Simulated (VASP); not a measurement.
Crystal: Al4AsN3.

```
CELL_PARAMETERS angstrom
4.73406 0.00000 0.00000
0.00000 -4.73406 0.00000
0.00000 0.00000 -4.73406
ATOMIC_POSITIONS crystal
Al 0.00000 0.00000 0.00000
Al 0.50000 0.50000 0.00000
Al 0.50000 0.00000 0.50000
Al 0.00000 0.50000 0.50000
N 0.75000 0.75000 0.75000
N 0.25000 0.25000 0.75000
N 0.25000 0.75000 0.25000
As 0.75000 0.25000 0.25000
```

The cell comes from a database or a generator and needn't be the stable form of this composition.

The cell isn't the ideal one: 1 of 4 N sites taken by As, cell and atoms relaxed.

- Program: VASP 6.6.1
- Task: relaxation of cell and atoms
- Functional: PBE
- Potentials or basis: VASP PAW PBE potentials, release 64 (Al, N, As)
- Cutoff: 600 eV
- k mesh: 6 × 6 × 6
- Occupations: gaussian, width 0.02 eV
- Spin: no spin polarisation

At the start: pressure 9.8 GPa; volume 13.26 Å³/atom.

Q: Where does the relaxation end?

A: Over 11 steps the energy falls by 405.8 meV/atom and the volume is 13.29 Å³/atom (+0.2 %); space group P-43m (No. 215, to 0.05 Å).

The path:
```csv
step,energy change (eV),largest force (eV/Å),pressure (GPa),volume (Å³)
1,0.0000,8.0522,9.80,106.10
2,-1.6958,1.9015,-12.67,119.05
3,-3.0965,0.0909,-7.05,112.63
4,-3.1013,0.2342,-6.71,112.42
5,-3.1025,0.3494,-6.46,112.26
6,-3.2328,0.0189,2.46,104.53
7,-3.2447,0.1364,0.24,106.20
8,-3.2447,0.1327,0.39,106.08
9,-3.2457,0.0745,0.11,106.20
10,-3.2460,0.0073,0.19,106.16
11,-3.2461,0.0008,-0.06,106.36
```

Final structure:
```yaml
crystal:
  lattice:
    - [4.73793, 0.00000, 0.00000]
    - [0.00000, -4.73793, 0.00000]
    - [0.00000, 0.00000, -4.73793]
  atoms:
    - { symbol: Al, position: [0.02677, 0.97323, 0.97323] }
    - { symbol: Al, position: [0.47323, 0.52677, 0.97323] }
    - { symbol: Al, position: [0.47323, 0.97323, 0.52677] }
    - { symbol: Al, position: [0.02677, 0.52677, 0.52677] }
    - { symbol: N, position: [0.75000, 0.75000, 0.75000] }
    - { symbol: N, position: [0.25000, 0.25000, 0.75000] }
    - { symbol: N, position: [0.25000, 0.75000, 0.25000] }
    - { symbol: As, position: [0.75000, 0.25000, 0.25000] }
```

Time and hardware: the PBE cell relaxation behind this (8 atoms in its input) took 2.8 min of wall time on one MPI rank of Intel Xeon 6975P-C (Granite Rapids). Command: `mpirun -np 1 vasp_std > vasp.out`. The host was shared with other jobs.
